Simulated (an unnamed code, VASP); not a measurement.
# KCdCO3F in two plane-wave programs

Aim: how closely do two programs agree when they are given the same cell, functional and k mesh?

Method: plane waves, with VASP 6.6.1 beside it; single point at PBEsol, in the unnamed code.

**1. Set-up**

The structure is hexagonal, space group P-6m2 (No. 187). The conventional cell has a = 5.132 Å, b = 5.132 Å, c = 4.432 Å, α = 90.00°, β = 90.00°, γ = 120.00°. Nearest to Cd lie 2 F at 2.22 Å and 6 O at 2.58 Å. K has 6 O at 2.80 Å and 3 F at 2.96 Å nearest. Nearest to F lie 2 Cd at 2.22 Å and 3 K at 2.96 Å. Nearest to O lie 1 C at 1.25 Å and 2 Cd at 2.58 Å and 2 K at 2.80 Å. Nearest to C lie 3 O at 1.25 Å. Farther neighbours and most contacts between anions are not listed.

Structure file:

```
Cd K F O C
1.0
     5.13240    0.00000    0.00000
    -2.56620    4.44479    0.00000
     0.00000    0.00000    4.43240
Cd K F O C
1 1 1 3 1
Cartesian
  2.5662 1.4816 2.2162
  0.0000 0.0000 0.0000
  2.5662 1.4816 0.0000
  0.0000 1.7112 2.2162
  -1.0842 3.5892 2.2162
  1.0842 3.5892 2.2162
  0.0000 2.9632 2.2162
```

**2. VASP: single point, PBEsol**

A single point gives forces, pressure and levels at one fixed geometry, so differences don't come from the geometry; what else differs is listed under the comparison.

Lines of VASP's logs that name or quote its potential files are left out.

The input, INCAR:

```
SYSTEM = KCdCO3F
PREC = Accurate
ENCUT = 520
EDIFF = 1E-07
NELM = 100
ISMEAR = 0
SIGMA = 0.01
LREAL = .FALSE.
ALGO = Normal
GGA = PS
NBANDS = 32
LORBIT = 11
LWAVE = .FALSE.
LCHARG = .FALSE.
KPAR = 4
```

The input, POSCAR:

```
KCdCO3F
1.0
    5.1324000000      0.0000000000      0.0000000000
   -2.5662000000      4.4447887824      0.0000000000
    0.0000000000      0.0000000000      4.4324000000
Cd K F O C
1 1 1 3 1
Direct
    0.6666666667      0.3333333333      0.5000000000
    0.0000000000      0.0000000000      0.0000000000
    0.6666666667      0.3333333333      0.0000000000
    0.1925000000      0.3850000000      0.5000000000
    0.1925000000      0.8075000000      0.5000000000
    0.6150000000      0.8075000000      0.5000000000
    0.3333333333      0.6666666667      0.5000000000
```

The input, KPOINTS:

```
Automatic mesh
0
Gamma
5 5 5
0 0 0
```

PAW data sets: Cd, K_sv, F, O and C (PBE family, release 64).

Run with:

```console
mpirun -np 4 vasp_std
```

Numbers of over 12 decimals in the logs are rounded to 6 here.

Log:

```text
[banner, memory and clock lines left out]
running    4 mpi-ranks, on    1 nodes
 distrk:  each k-point on    1 cores,    4 groups
 distr:  one band on    1 cores,    1 groups

 POSCAR found type information on POSCAR CdK F O C
 POSCAR found :  5 types and       7 ions
|                                                                             |
|               ----> ADVICE to this user running VASP <----                  |
|                                                                             |
|     You enforced a specific xc type in the INCAR file but a different       |
|     [... a line on the potential file left out ...]
|     I HOPE YOU KNOW WHAT YOU ARE DOING!                                     |
|                                                                             |

 LDA part: xc-table for (Slater+PW92), standard interpolation
 POSCAR, INCAR and KPOINTS ok, starting setup
 FFT: planning ... GRIDC
 FFT: planning ... GRID_SOFT
 FFT: planning ... GRID
 WAVECAR not read
 entering main loop
       N       E                     dE             d eps       ncg     rms          rms(c)
DAV:   1     0.408182259844E+03    0.40818E+03   -0.27156E+04   960   0.153E+03
DAV:   2    -0.194005686948E+02   -0.42758E+03   -0.41191E+03  1120   0.397E+02
DAV:   3    -0.457362750159E+02   -0.26336E+02   -0.26186E+02  1168   0.103E+02
DAV:   4    -0.464304558892E+02   -0.69418E+00   -0.69347E+00  1520   0.137E+01
DAV:   5    -0.464360225584E+02   -0.55667E-02   -0.55656E-02  1192   0.118E+00    0.142E+01
DAV:   6    -0.416526695893E+02    0.47834E+01   -0.14438E+01  1128   0.427E+01    0.810E+00
DAV:   7    -0.416097460684E+02    0.42924E-01   -0.20254E+00  1136   0.987E+00    0.537E+00
DAV:   8    -0.415709637817E+02    0.38782E-01   -0.51873E-01  1168   0.500E+00    0.106E+00
DAV:   9    -0.415543866867E+02    0.16577E-01   -0.14037E-01  1216   0.313E+00    0.478E-01
DAV:  10    -0.415553980602E+02   -0.10114E-02   -0.15552E-02  1120   0.975E-01    0.175E-01
DAV:  11    -0.415561836272E+02   -0.78557E-03   -0.17961E-03  1128   0.269E-01    0.728E-02
DAV:  12    -0.415566376895E+02   -0.45406E-03   -0.38382E-04  1024   0.144E-01    0.280E-02
DAV:  13    -0.415567501142E+02   -0.11242E-03   -0.90363E-05  1080   0.774E-02    0.785E-03
DAV:  14    -0.415567569095E+02   -0.67954E-05   -0.10938E-05  1248   0.248E-02    0.909E-03
DAV:  15    -0.415567574107E+02   -0.50112E-06   -0.12749E-06  1184   0.803E-03    0.303E-03
DAV:  16    -0.415567574798E+02   -0.69156E-07   -0.30850E-07  1008   0.342E-03
   1 F= -.41556757E+02 E0= -.41556757E+02  d E =-.592150E-43
```

Parts of OUTCAR (step 2):

```text
ion  position               nearest neighbor table
   1  0.667  0.333  0.500-   3 2.22   3 2.22   4 2.58   6 2.58   5 2.58   5 2.58   4 2.58   6 2.58
                             2 3.70   2 3.70   2 3.70   2 3.70   2 3.70   2 3.70
   2  0.000  0.000  0.000-   6 2.80   6 2.80   5 2.80   5 2.80   4 2.80   4 2.80   1 3.70   1 3.70
                             1 3.70   1 3.70   1 3.70   1 3.70
   3  0.667  0.333  0.000-   1 2.22   1 2.22
   4  0.193  0.385  0.500-   7 1.25   1 2.58   1 2.58   2 2.80   2 2.80
   5  0.193  0.807  0.500-   7 1.25   1 2.58   1 2.58   2 2.80   2 2.80
   6  0.615  0.807  0.500-   7 1.25   1 2.58   1 2.58   2 2.80   2 2.80
   7  0.333  0.667  0.500-   5 1.25   6 1.25   4 1.25

  LATTYP: Found a hexagonal cell.
 ALAT       =     5.1324000000
 C/A-ratio  =     0.8636115657

 Subroutine GETGRP returns: Found 12 space group operations
 (whereof 12 operations were pure point group operations)

The static configuration has the point symmetry D_3h.

 Found     15 irreducible k-points:

   k-points           NKPTS =     15   k-points in BZ     NKDIM =     15   number of bands    NBANDS=     32

   dimension x,y,z NGX =    40 NGY =   40 NGZ =   36
   dimension x,y,z NGXF=    80 NGYF=   80 NGZF=   72

   ENCUT  =  520.0 eV  38.22 Ry    6.18 a.u.   9.54  9.54  8.24*2*pi/ulx,y,z

   NELECT =      50.0000    total number of electrons

 k-points in reciprocal lattice and weights: Automatic mesh
   0.00000000  0.00000000  0.00000000       0.008
   0.20000000 -0.00000000  0.00000000       0.048
   0.40000000 -0.00000000  0.00000000       0.048
   0.20000000  0.20000000  0.00000000       0.048
   0.40000000  0.20000000  0.00000000       0.048
   0.00000000  0.00000000  0.20000000       0.016
   0.20000000 -0.00000000  0.20000000       0.096
   0.40000000 -0.00000000  0.20000000       0.096
   0.20000000  0.20000000  0.20000000       0.096
[...]
0.20000000  0.20000000  0.40000000       0.096
   0.40000000  0.20000000  0.40000000       0.096

 average (electrostatic) potential at core
       1 -39.7721       2 -34.9002       3 -78.1443       4 -74.3186       5 -74.3186
       6 -74.3186       7 -56.5207

 E-fermi :   0.1221

 k-point     1 :       0.0000    0.0000    0.0000
  band No.  band energies     occupation
    ...
     21      -1.9192      2.00000
     22      -1.9192      2.00000
     23      -1.5754      2.00000
     24      -1.5754      2.00000
     25       0.0228      2.00000
     26       1.5882      0.00000
     27       6.1498      0.00000
     28       6.2471      0.00000
     29       8.5952      0.00000
     30       8.5952      0.00000
    ...

 k-point     2 :       0.2000   -0.0000    0.0000
  band No.  band energies     occupation
    ...
     21      -2.3865      2.00000
     22      -1.9562      2.00000
     23      -1.5693      2.00000
     24      -1.5573      2.00000
     25      -0.0446      2.00000
     26       2.2551      0.00000
     27       6.2334      0.00000
     28       6.2415      0.00000
     29       8.5228      0.00000
     30       8.7668      0.00000
    ...

 k-point     3 :       0.4000   -0.0000    0.0000
  band No.  band energies     occupation
    ...
     21      -3.0141      2.00000
     22      -2.0498      2.00000
     23      -1.5595      2.00000
     24      -1.5293      2.00000
     25      -0.1191      2.00000
     26       3.4337      0.00000
     27       6.0348      0.00000
     28       6.2508      0.00000
     29       8.3285      0.00000
     30       9.1481      0.00000
    ...

  Total        3.9871058      3.9871058     -1.0613783      0.0000000     -0.0000000      0.0000000
  in kB       63.1768220     63.1768220    -16.8178398      0.0000000     -0.0000000      0.0000000
  external PRESSURE =      36.5119347 kB  Pullay stress =       0.0000000 kB

  energy-cutoff  :      520.00
  volume of cell :      101.11
      direct lattice vectors                 reciprocal lattice vectors
     5.132400000  0.000000000  0.000000000     0.194840620  0.112491285  0.000000000
    -2.566200000  4.444788782  0.000000000     0.000000000  0.224982569  0.000000000
     0.000000000  0.000000000  4.432400000     0.000000000  0.000000000  0.225611407

 POSITION                                       TOTAL-FORCE (eV/Angst)
 -----------------------------------------------------------------------------------
      2.56620      1.48160      2.21620        -0.000000      0.000000      0.000000
      0.00000      0.00000      0.00000        -0.000000      0.000000      0.000000
      2.56620      1.48160      0.00000        -0.000000      0.000000      0.000000
      0.00000      1.71124      2.21620        -0.000000     -3.294218      0.000000
     -1.08422      3.58917      2.21620        -2.852876      1.647109     -0.000000
      1.08422      3.58917      2.21620         2.852876      1.647109     -0.000000
     -0.00000      2.96319      2.21620        -0.000000      0.000000      0.000000
 -----------------------------------------------------------------------------------
    total drift:                                0.000006     -0.000003      0.000000

  FREE ENERGIE OF THE ION-ELECTRON SYSTEM (eV)
  ---------------------------------------------------
  free  energy   TOTEN  =       -41.5567574798 eV

  energy  without entropy=      -41.5567574798  energy(sigma->0) =      -41.55675748

 total charge
# of ion       s       p       d       tot
------------------------------------------
    1        0.261   0.190   9.653  10.104
    2        1.953   5.574   0.024   7.552
    3        1.732   4.320   0.000   6.052
    4        1.571   3.596   0.000   5.167
    5        1.571   3.596   0.000   5.167
    6        1.571   3.596   0.000   5.167
    7        0.886   1.831   0.000   2.717
--------------------------------------------------
tot          9.543  22.705   9.677  41.925

[... 3 further parts left out ...]
```

The run ends at a pressure of 3.65 GPa, with forces up to 3.3 eV/Å.

**3. The unnamed code: single point, PBEsol**

The unnamed code runs on its default PAW (the set named soft_2) files.

The same cell, functional, mesh and smearing now go to the unnamed code, which takes its cutoff from its data sets.

The input, input.yaml:

```yaml
crystal:
  lattice:
    - [5.1324, 0.0, 0.0]
    - [-2.5662, 4.4447887824, 0.0]
    - [0.0, 0.0, 4.4324]
  atoms:
    - { symbol: Cd, position: [0.6666666667, 0.3333333333, 0.5] }
    - { symbol: K, position: [0.0, 0.0, 0.0] }
    - { symbol: F, position: [0.6666666667, 0.3333333333, 0.0] }
    - { symbol: O, position: [0.1925, 0.385, 0.5] }
    - { symbol: O, position: [0.1925, 0.8075, 0.5] }
    - { symbol: O, position: [0.615, 0.8075, 0.5] }
    - { symbol: C, position: [0.3333333333, 0.6666666667, 0.5] }
hamiltonian:
  xc: pbesol
  pseudopotentials: { kind: paw }
kpoints:
  mp_grid: { grid: [5, 5, 5] }
scf:
  occupations: { method: gaussian, width: 0.01 }
  n_extra_bands: 5
output:
  forces: true
  stress: true
  eigenvalues: true
```

Run with:

```console
dft run input.yaml --threads 4 --pin off --max-ram 9216MiB --backend cpu --events-out ev --progress --plain --runs-dir out
```

Log:

```text
scf.n_extra_bands = 5 over 29 filled bands (N_el = 58.0): the run solves 34 bands
Engine: dft, x86_64-unknown-linux-gnu
Pseudopotentials: kind: paw
Pseudopotential: Cd, paw, valence charge 20, recommended cutoff 420 eV (normal), Cd.paw
Pseudopotential: K, paw, valence charge 9, recommended cutoff 420 eV (normal), K.paw
Pseudopotential: F, paw, valence charge 7, recommended cutoff 420 eV (normal), F.paw
Pseudopotential: O, paw, valence charge 6, recommended cutoff 420 eV (normal), O.paw
Pseudopotential: C, paw, valence charge 4, recommended cutoff 420 eV (normal), C.paw
Functional definition: PBEsol
  exchange = pbesol_x
  correlation = pbesol_c
Crystal: 7 atoms, lattice volume = 101.114 Å³
Basis set: ecut = 420 eV, 1977 PW (Γ), exchange–correlation on 72×72×60 points (8 copies of the dense FFT grid, shifted against one another)
Bands: 34, of which v1, the nominal top of the filled ones, is band 29 counted from 1 (28 counted from 0)
Symmetry: 12 space group operations
Space group: P-6m2 (ITA 187), of the structure as read, at distance tolerance 4.7e-5 Å
k-points: 15 of 125 (time reversal used)
Non-local potential: Cd, projectors of the file, l = 0: 3, l = 1: 2, l = 2: 2, l = 3: 1
Non-local potential: K, projectors of the file, l = 0: 3, l = 1: 2, l = 2: 2
Non-local potential: F, projectors of the file, l = 0: 2, l = 1: 2, l = 2: 1
Non-local potential: O, projectors of the file, l = 0: 2, l = 1: 2, l = 2: 1
Non-local potential: C, projectors of the file, l = 0: 2, l = 1: 2, l = 2: 1
PAW form: soft (Blöchl's): semilocal exchange-correlation on the pseudo side does not see the compensation charge
PAW frozen core: Cd, regenerated for the run's functional, and the local potential with it (the file was generated under x = pbe(κ = 0.804, μ = 0.219515), c = pbe(β = 0.066725))
PAW frozen core: K, regenerated for the run's functional, and the local potential with it (the file was generated under x = pbe(κ = 0.804, μ = 0.219515), c = pbe(β = 0.066725))
PAW frozen core: F, regenerated for the run's functional, and the local potential with it (the file was generated under x = pbe(κ = 0.804, μ = 0.219515), c = pbe(β = 0.066725))
PAW frozen core: O, regenerated for the run's functional, and the local potential with it (the file was generated under x = pbe(κ = 0.804, μ = 0.219515), c = pbe(β = 0.066725))
PAW frozen core: C, regenerated for the run's functional, and the local potential with it (the file was generated under x = pbe(κ = 0.804, μ = 0.219515), c = pbe(β = 0.066725))
PAW one-centre angular grid: Cd, 590 points (default); XC on 64 Gauss nodes
PAW one-centre angular grid: K, 110 points (default); XC on 64 Gauss nodes
PAW one-centre angular grid: F, 110 points (default); XC on 64 Gauss nodes
PAW one-centre angular grid: O, 110 points (default); XC on 64 Gauss nodes
PAW one-centre angular grid: C, 110 points (default); XC on 64 Gauss nodes
Initial density: superposition of atomic densities (neutral atoms: chi_scale 0, normalization atom), corrected by the library's trained network
Initial wavefunctions: pseudopotential atomic-orbital guess
Functional: x = pbesol(κ = 0.804, μ = 0.123457), c = pbesol(β = 0.046)
SCF iter   1: F=—  HF=-12431.537365 eV  |F-HF|=—  |Δ(HF+E_count)|=         —  Δρ=1.19e-2  dr2=1.01e-1  ethr=1.77e-3  ⟨swp⟩=7.5  Hψ=2228  notcnv=0
preconditioner: auto → Resta (q_TF=auto, 2.487 Å⁻¹)  ε∞=3.9  [insulator: Δε(μ)=1.509 eV  Ē_g=15.400 eV  σ=0.010 eV  W_gap=1.00  n_scr=26 (ndim 8)  ℏωp=26.1 eV  f_vac=0.134  D(μ)=0.00/eV (n_scr^D=0)  ε∞_Penn≈3.9]
SCF iter   2: F=—  HF=-12431.511886 eV  |F-HF|=—  |Δ(HF+E_count)|=   2.55e-2  Δρ=3.07e-3  dr2=5.24e-3  ethr=1.73e-4  ⟨swp⟩=2.0  Hψ=1035  notcnv=0  defer=15
SCF iter   3: F=—  HF=-12431.511235 eV  |F-HF|=—  |Δ(HF+E_count)|=   6.51e-4  Δρ=1.12e-3  dr2=1.41e-3  ethr=9.04e-6  ⟨swp⟩=2.0  Hψ=914  notcnv=0  defer=15
SCF iter   4: F=—  HF=-12431.511331 eV  |F-HF|=—  |Δ(HF+E_count)|=   9.58e-5  Δρ=8.12e-4  dr2=4.85e-4  ethr=2.43e-6  ⟨swp⟩=2.1  Hψ=752  notcnv=0  defer=15
SCF iter   5: F=—  HF=-12431.511316 eV  |F-HF|=—  |Δ(HF+E_count)|=   1.48e-5  Δρ=1.66e-4  dr2=4.44e-5  ethr=8.37e-7  ⟨swp⟩=2.0  Hψ=812  notcnv=0  defer=15
SCF iter   6: F=—  HF=-12431.511150 eV  |F-HF|=—  |Δ(HF+E_count)|=   1.66e-4  Δρ=5.49e-5  dr2=4.95e-6  ethr=7.66e-8  ⟨swp⟩=2.0  Hψ=880  notcnv=0  defer=15
SCF iter   7: F=—  HF=-12431.511153 eV  |F-HF|=—  |Δ(HF+E_count)|=   3.17e-6  Δρ=1.89e-5  dr2=4.62e-7  ethr=8.53e-9  ⟨swp⟩=2.0  Hψ=785  notcnv=0  defer=15
SCF iter   8: F=-12431.511153 eV  HF=-12431.511153 eV  |F-HF|=5.21e-8  |Δ(HF+E_count)|=   4.26e-7  Δρ=5.17e-6  dr2=4.72e-8  ethr=1.72e-10  ⟨swp⟩=10.2  Hψ=2349  notcnv=0
SCF 1 converged in 8 iterations: F = -12431.511153 eV  dr2 = 4.72e-8
  greatest PAW one-centre occupation: 1.000 electrons in one spin orbital (limit 2), on the Cd atom at site 0 (counted from 0), in its partial waves of l = 1
SCF converged after 8 iterations
Free energy (F): -12431.511153 eV
Harris-Foulkes:  -12431.511153 eV  (|F-HF|=5.21e-8)
Internal energy: -12431.511153 eV  (E = F + TS)
E sigma→0 (E₀):  -12431.511153 eV
Fermi energy:    5.812938 eV
--- Per-component energies (eV) ---
  E_band       = -722.210267
  E_kinetic    = 1584.402795
  E_local      = -6605.720998  (includes V_loc(G=0)·N_el)
  E_nonlocal   = 301.013426
  E_hartree    = 2788.073536
  E_xc         = -651.480237
  E_vxc        = -822.600413  (∫ρ·V_xc dr)
  E_paw        = -5526.290417  (= ΣΔE_a)
  E_vpaw       = -755.449138  (= ΣTr[D̂ρ^β])
  E_aug_tail   = 0.009416  (compensation charges beyond the density's cutoff)
  E_ewald      = -4322.137926
  E_core_change = 0.619252  (= ΣΔE_core)
  E_smearing   = -0.000000  (= −TS)
  E_closure    = -0.000000  (closes the sum)
  Σ components = -12431.511153   (vs F -12431.511153, Δ=0.00e0)
--- Forces (eV/Å), atoms counted from 1 ---
  atom   1  Cd     0.00000000     0.00000000     0.00000000
  atom   2  K      0.00000000    -0.00000000     0.00000000
  atom   3  F      0.00000000     0.00000000     0.00000000
  atom   4  O     -0.00000000    -2.93855642     0.00000000
  atom   5  O     -2.54486451     1.46927821     0.00000000
  atom   6  O      2.54486451     1.46927821     0.00000000
  atom   7  C      0.00000000     0.00000000     0.00000000
  max |Σ_I F_I| component: 8.88e-16 eV/Å
--- Stress (GPa, compression-positive) ---
        5.110830       0.000000       0.000000
       -0.000000       5.110830       0.000000
        0.000000       0.000000      -2.082637
  P = ⅓ Tr σ = 2.7130 GPa (27.130 kbar)
--- Band table (eV; the first three rows and the last of 15) ---
  k-point 0: bands = [... 25 lower, 3.0908, 3.4421, 3.4421, 5.0150, 6.6067, 11.1770, 11.2937, 13.5993, ... 1 higher]
  k-point 1: bands = [... 25 lower, 3.0501, 3.4610, 3.4610, 5.0165, 7.1898, 10.9938, 11.4834, 13.6853, ... 1 higher]
  k-point 2: bands = [... 25 lower, 2.9569, 3.4913, 3.4913, 5.0192, 8.5080, 10.4094, 11.5496, 13.6873, ... 1 higher]
  k-point 14: bands = [... 25 lower, 3.2772, 3.4240, 3.5019, 4.7072, 10.0912, 11.4799, 12.0238, 12.2908, ... 1 higher]
```

Run time: 2.3 s. Hardware: 4 threads of AMD EPYC 7R13 (Zen 3), shared host; peak memory 0.45 GiB.

The run ends at a pressure of 2.71 GPa, with forces up to 2.9 eV/Å.

**4. Differences**

Known differences besides the PAW data sets themselves: the data sets hold 58 valence electrons in the unnamed code (default PAW (the set named soft_2) files) and 50 in VASP; the cutoff is 420 eV in the unnamed code and 520 eV in VASP; the unnamed code makes its cores anew for this functional, VASP keeps those of its PBE data sets; VASP leaves aspherical gradient terms in its spheres out (LASPH is not set), the unnamed code keeps them. Total energies have different zeros and are not compared.

The two programs side by side:

```
              quantity  unnamed  VASP  difference
        pressure (GPa)    2.71   3.65       -0.94
gap on the k mesh (eV)   1.587  1.561      +0.026
```

Forces (eV/Å; atoms numbered as in POSCAR):

```
atom       unnamed x, y, z          VASP x, y, z
 Cd1   0.000, 0.000, 0.000   0.000, 0.000, 0.000
  K2   0.000, 0.000, 0.000   0.000, 0.000, 0.000
  F3   0.000, 0.000, 0.000   0.000, 0.000, 0.000
  O4  0.000, -2.939, 0.000  0.000, -3.294, 0.000
  O5  -2.545, 1.469, 0.000  -2.853, 1.647, 0.000
  O6   2.545, 1.469, 0.000   2.853, 1.647, 0.000
  C7   0.000, 0.000, 0.000   0.000, 0.000, 0.000
```

The forces differ by 134 meV/Å r.m.s., which is 10.8 % of the r.m.s. force of 1.25 eV/Å (both taken over all components). The unnamed code's pressure holds a Pulay correction of 0.57 GPa; VASP's holds none.

**5. What moves the difference**

The difference is large enough to ask for its cause, so further runs change the set-up of one program at a time, as the table lists.

```
                                                           run  r.m.s. force difference (% of the r.m.s. force)
                                                      as above                                               11
cores kept as stored, as VASP does, whose cores stay as stored                                               10
                     unnamed's larger PAW set (cutoff 1300 eV)                                               10
                   norm-conserving potentials (cutoff 1388 eV)                                               11
```

Wall times of the further runs, in the table's order: the unnamed code 1.2 s, the unnamed code 7.5 s and the unnamed code 6 s, on 4 threads of AMD EPYC 7R13 (Zen 3), shared host.

**6. Results**

```yaml
r_m_s_force_difference_single_point_pbesol: 11 % of the r.m.s. force
difference_in_pressure_single_point_pbesol: -0.94 GPa
```

In words: The r.m.s. force difference is 11 % of the r.m.s. force (single point, PBEsol), beyond the 3 % picked in this series as the mark of a large difference. For single point, PBEsol: no further run halves the r.m.s. force difference; only the unnamed code's side was varied, and the unnamed code's runs with other potentials lie closer to each other than to VASP, which for this quantity points to VASP's side; this was not tested here. Differences of this kind measure data sets and numerical settings, not the functional's error against experiment.

[Lines on the potential files, build, host, timing and source positions are cut from VASP's logs without a mark.]

[Logs are printed without paths, hosts, clocks, repeated set-up lines and the standing remarks that a program may print on its own settings, such as how far it seeks lower states.]

[Hosts, paths, dates, database ids (printed as entryN), source tags and the programs' standing remarks are cut or masked in the printed files.]
